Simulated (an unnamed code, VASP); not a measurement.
# Cross-check of AlRu between VASP and the unnamed code, part 2 of 2

Aim: how closely do two programs agree when they are given the same cell, functional and k mesh? The cell is taken from a series of runs on this material, whose earlier steps may have relaxed, scaled, displaced or heated it; both programs get it as it stands.

VASP 6.6.1 and the unnamed code.

So far: The starting structure; VASP: zone-centre phonons, LDA.

## Step 3: unnamed code: zone-centre phonons, LDA

Level of this step: the unnamed code beside VASP: Kohn-Sham DFT, plane waves, LDA (unnamed code).

The unnamed code runs on its PAW soft_1 files.

The same cell, functional (in two slightly different forms), mesh and smearing now go to the unnamed code, which takes its cutoff from its data sets.

Input file input.yaml:

```yaml
crystal:
  lattice:
    - [3.0127111291, 0.0, 0.0]
    - [0.0, 3.0127111291, 0.0]
    - [0.0, 0.0, 2.9001781304]
  atoms:
    - { symbol: Al, position: [0.0, 0.0, 0.0] }
    - { symbol: Ru, position: [0.5, 0.5, 0.5] }
kpoints:
  mp_grid: { grid: [16, 16, 16] }
hamiltonian:
  xc: lda
  pseudopotentials: { kind: paw, paw: { folder: soft_1 }, xc_functional: pbe }
scf:
  occupations: { method: methfessel_paxton, width: 0.2 }
output:
  eigenvalues: true
phonons:
  method: dfpt
```

The run is started by

```console
$ dft run input.yaml --threads 4 --pin off --max-ram 10240MiB --backend cpu --events-out ev --progress --plain --runs-dir out
```

Numbers of over 12 decimals in the logs are rounded to 6 here.

Output:

```text
zone centre: on kpoints.mp_grid the ground state, and the responses unless they are solved on pairs of k-points, stand on 729 of the mesh's 4096 k-points, reduced under 8 symmetry operations, with k and −k counted as one. Each operation leaves every solved displacement unchanged or reverses it
Engine: dft, aarch64-unknown-linux-gnu
Pseudopotentials: kind: paw
Pseudopotential: Al, paw, valence charge 3, recommended cutoff 420 eV (normal), soft_1/Al.paw
Pseudopotential: Ru, paw, valence charge 16, recommended cutoff 420 eV (normal), soft_1/Ru.paw
Functional definition: SPW92
  exchange = slater_x
  correlation = pw_c
Crystal: 2 atoms, lattice volume = 26.323 Å³
Basis set: ecut = 420 eV, 497 PW (Γ), exchange–correlation on 48×48×40 points (8 copies of the dense FFT grid, shifted against one another)
Bands: 14, of which v1, the nominal top of the filled ones, is band 10 counted from 1 (9 counted from 0)
Symmetry: 16 space group operations
k-points: 729 of 4096 (irreducible under 8 space group operations)
Non-local potential: Al, projectors of the file, l = 0: 2, l = 1: 2, l = 2: 1
Non-local potential: Ru, projectors of the file, l = 0: 3, l = 1: 2, l = 2: 2, l = 3: 1
PAW form: soft (Blöchl's): semilocal exchange-correlation on the pseudo side does not see the compensation charge
PAW frozen core: Al, regenerated for the run's functional, and the local potential with it (the file was generated under x = pbe(κ = 0.804, μ = 0.219515), c = pbe(β = 0.066725))
PAW frozen core: Ru, regenerated for the run's functional, and the local potential with it (the file was generated under x = pbe(κ = 0.804, μ = 0.219515), c = pbe(β = 0.066725))
PAW one-centre angular grid: Al, 110 points (default); XC on 64 Gauss nodes
PAW one-centre angular grid: Ru, 590 points (default); XC on 64 Gauss nodes
Initial density: superposition of atomic densities (chi_scale 0.1, normalization cell, long waves kept (reshape's long-wave potential 0.00 eV rms))
Initial wavefunctions: pseudopotential atomic-orbital guess
Functional: x = slater, c = lda
SCF iter   1: F=—  HF=-6273.529541 eV  |F-HF|=—  |Δ(HF+E_count)|=         —  Δρ=1.16e-1  dr2=4.22e0  ethr=3.10e-3  ⟨swp⟩=4.7  Hψ=49049  notcnv=0
preconditioner: auto → none  [metal: Δε(μ)=0.008 eV  Ē_g=8.871 eV  σ=0.200 eV  W_gap=0.03  n_scr=6 (ndim 8)  ℏωp=24.0 eV  f_vac=0.000  D(μ)=1.41/eV (n_scr^D=18)  sad-step TF]
SCF iter   2: F=—  HF=-6272.839560 eV  |F-HF|=—  |Δ(HF+E_count)|=   6.90e-1  S|Δr|=    0.00e0  Δρ=6.86e-2  dr2=1.54e0  ethr=3.10e-3  ⟨swp⟩=2.9  Hψ=23101  notcnv=0  defer=58
SCF iter   3: F=—  HF=-6272.476544 eV  |F-HF|=—  |Δ(HF+E_count)|=   3.63e-1  S|Δr|=    0.00e0  Δρ=4.02e-3  dr2=4.46e-3  ethr=3.10e-3  ⟨swp⟩=2.1  Hψ=16847  notcnv=0  defer=58
SCF iter   4: F=—  HF=-6272.475896 eV  |F-HF|=—  |Δ(HF+E_count)|=   6.48e-4  S|Δr|=    0.00e0  Δρ=5.10e-4  dr2=1.52e-5  ethr=2.35e-5  ⟨swp⟩=1.3  Hψ=16463  notcnv=0  defer=58
SCF iter   5: F=—  HF=-6272.475907 eV  |F-HF|=—  |Δ(HF+E_count)|=   1.06e-5  S|Δr|=    0.00e0  Δρ=8.87e-5  dr2=1.18e-6  ethr=8.02e-8  ⟨swp⟩=2.2  Hψ=16532  notcnv=0  defer=58
SCF iter   6: F=—  HF=-6272.475907 eV  |F-HF|=—  |Δ(HF+E_count)|=   2.81e-7  S|Δr|=    0.00e0  Δρ=1.04e-5  dr2=2.99e-8  ethr=6.22e-9  ⟨swp⟩=2.0  Hψ=16374  notcnv=0  defer=58
SCF iter   7: F=—  HF=-6272.475907 eV  |F-HF|=—  |Δ(HF+E_count)|=   6.90e-9  S|Δr|=    0.00e0  Δρ=2.00e-6  dr2=1.11e-9  ethr=1.57e-10  ⟨swp⟩=2.5  Hψ=15493  notcnv=0  defer=58
SCF iter   8: F=—  HF=-6272.475907 eV  |F-HF|=—  |Δ(HF+E_count)|=  4.00e-10  S|Δr|=    0.00e0  Δρ=3.42e-7  dr2=1.60e-11  ethr=5.82e-12  ⟨swp⟩=2.6  Hψ=16595  notcnv=0  defer=58
SCF iter   9: F=-6272.475907 eV  HF=-6272.475907 eV  |F-HF|=1.82e-12  |Δ(HF+E_count)|=  1.82e-12  S|Δr|=    0.00e0  Δρ=4.79e-8  dr2=1.92e-13  ethr=1.00e-12  ⟨swp⟩=5.4  Hψ=37329  notcnv=0
the search or the solves at the SCF's close seem to have found levels that the self-consistency loop had missed (the run counts 1). By its estimate they hold under 1e-12 electrons; where the run keeps them, the occupations were computed again with them
SCF 1 converged in 9 iterations: F = -6272.475907 eV  dr2 = 1.92e-13
  greatest PAW one-centre occupation: 1.000 electrons in one spin orbital (limit 2), on the Ru atom at site 1 (counted from 0), in its partial waves of l = 0
DFPT response loops at Γ: preconditioner auto → Kerker (q_TF=auto, 2.584 Å⁻¹) (partly filled bands, converged f_vac=0.000); β = 1.00, the filter's whole step (`scf.mixing.beta` (0.50) is not read by the response loops under this deck's `scf.mixing.preconditioner`; to damp them name `kerker` or `kerker_dos`, under which they read `scf.mixing.beta`, and type it under 1.00, their step now; both keys bind the ground state too); Broyden in place of MSR1
SCF converged after 9 iterations
Stability not checked: this state was not tested for a lower state beside it, because cold or Methfessel-Paxton smearing, or corrected tetrahedra, fill the levels in a way that the test cannot read (fill_not_monotonic; see scf.lower_state_search)
Free energy (F): -6272.475907 eV
Harris-Foulkes:  -6272.475907 eV  (|F-HF|=1.82e-12)
Internal energy: -6272.474585 eV  (E = F + TS)
E sigma→0 (E₀):  -6272.475577 eV
Entropy (-TS):   -0.001323 eV (-0.661 meV/atom)
Fermi energy:    16.073803 eV
--- Per-component energies (eV) ---
  E_band       = -120.812470
  E_kinetic    = 489.071760
  E_local      = -1802.455262  (includes V_loc(G=0)·N_el)
  E_nonlocal   = 431.736905
  E_hartree    = 651.668879
  E_xc         = -208.605548
  E_vxc        = -246.794698  (∫ρ·V_xc dr)
  E_paw        = -3828.973112  (= ΣΔE_a)
  E_vpaw       = -295.709524  (= ΣTr[D̂ρ^β])
  E_aug_tail   = 0.000593  (compensation charges beyond the density's cutoff)
  E_ewald      = -2005.546201
  E_core_change = 0.627401  (= ΣΔE_core)
  E_smearing   = -0.001323  (= −TS)
  E_closure    = 0.000000  (closes the sum)
  Σ components = -6272.475907   (vs F -6272.475907, Δ=0.00e0)
--- Band table (eV; the first three rows and the last of 729) ---
  k-point 0: bands = [... 6 lower, 12.3681, 16.0824, 16.3380, 16.3380, 21.7702, 21.7702, 22.9582, 26.9875]
  k-point 1: bands = [... 6 lower, 12.4095, 16.0942, 16.2201, 16.2201, 21.9388, 21.9388, 22.5032, 27.0442]
  k-point 2: bands = [... 6 lower, 12.5162, 15.9141, 15.9141, 16.1282, 21.5225, 22.3982, 22.3982, 26.5710]
  k-point 728: bands = [... 6 lower, 11.3959, 17.5641, 17.8409, 18.6487, 20.1285, 20.1285, 20.3711, 24.4195]
--- Phonons (Γ-DFPT): 4 representative perturbations + reference, on 729 of 4096 k-points (Σ response iterations 12) ---
  k mesh reduced under 8 symmetry operations, with k and −k counted as one. Each operation leaves every solved displacement unchanged or reverses it
  ASR residual: 2.931e-5 → 0.000e0 eV/Å²; symmetrization residual: 1.031e-6 eV/Å²
  ASR residual per site (eV/Å²): 9.48e-6 2.93e-5
  Γ frequencies (cm⁻¹): 0.00 0.00 0.00 305.47 313.58 313.58
  non-analytic LO–TO correction: not included (Born effective charges unavailable; polar crystals: no LO–TO splitting at Γ)
```

Wall time 21 s (4 threads of Arm Neoverse V2, shared host); peak memory 0.95 GiB.

The column dr2 measures how far the density is from self-consistency, as an energy; F and HF (Harris–Foulkes) agree once it is small.

## Step 4: Differences

Known differences besides the potentials themselves: the data sets hold 19 valence electrons in the unnamed code (on its PAW soft_1 files) and 17 in VASP; the cutoff is 420 eV in the unnamed code and 500 eV in VASP; VASP's log shows a relativistic correction to its local exchange, the unnamed code's none. Total energies have different zeros and are not compared.

The two programs side by side:

```csv
quantity,unnamed code,VASP,difference
optical mode 1 (cm⁻¹),305.5,307.6,-0.68 %
optical mode 2 to 3 (cm⁻¹),313.6,315.9,-0.73 %
```

Modes are paired by rising frequency, not by their patterns, so a pair may set unlike modes beside each other; they are those without the splitting of longitudinal modes.

## Step 5: Summary of results

| Property | Result |
| --- | --- |
| r.m.s. difference of the optical zone-centre modes, each program's sorted by frequency (zone-centre phonons, LDA) | 2.2 cm⁻¹ |
| difference in optical mode 2 to 3 (zone-centre phonons, LDA) | -0.7 % |

**Reading.** The r.m.s. difference of the optical zone-centre modes, each program's sorted by frequency is 2.2 cm⁻¹ (zone-centre phonons, LDA). The data sets hold unlike numbers of valence electrons (19 in the unnamed code and 17 in VASP), so part of the differences may come from the potentials. Among the rows given in per cent, the largest difference of the zone-centre phonons, LDA pair is in optical mode 2 to 3, -0.7 %. Such differences can come from data sets, numerical settings and the points named under the comparisons, not from the functional's error against experiment.

[Lines on the potential files, build, host, timing and source positions are cut from VASP's logs without a mark.]

[Logs are printed without paths, hosts, clocks, repeated set-up lines and the standing remarks that a program may print on its own settings, such as how far it seeks lower states.]

[Hosts, paths, dates, database ids (printed as entryN), source tags and the programs' standing remarks are cut or masked in the printed files.]

[VASP runs that did not converge can be left out without a line of their own.]
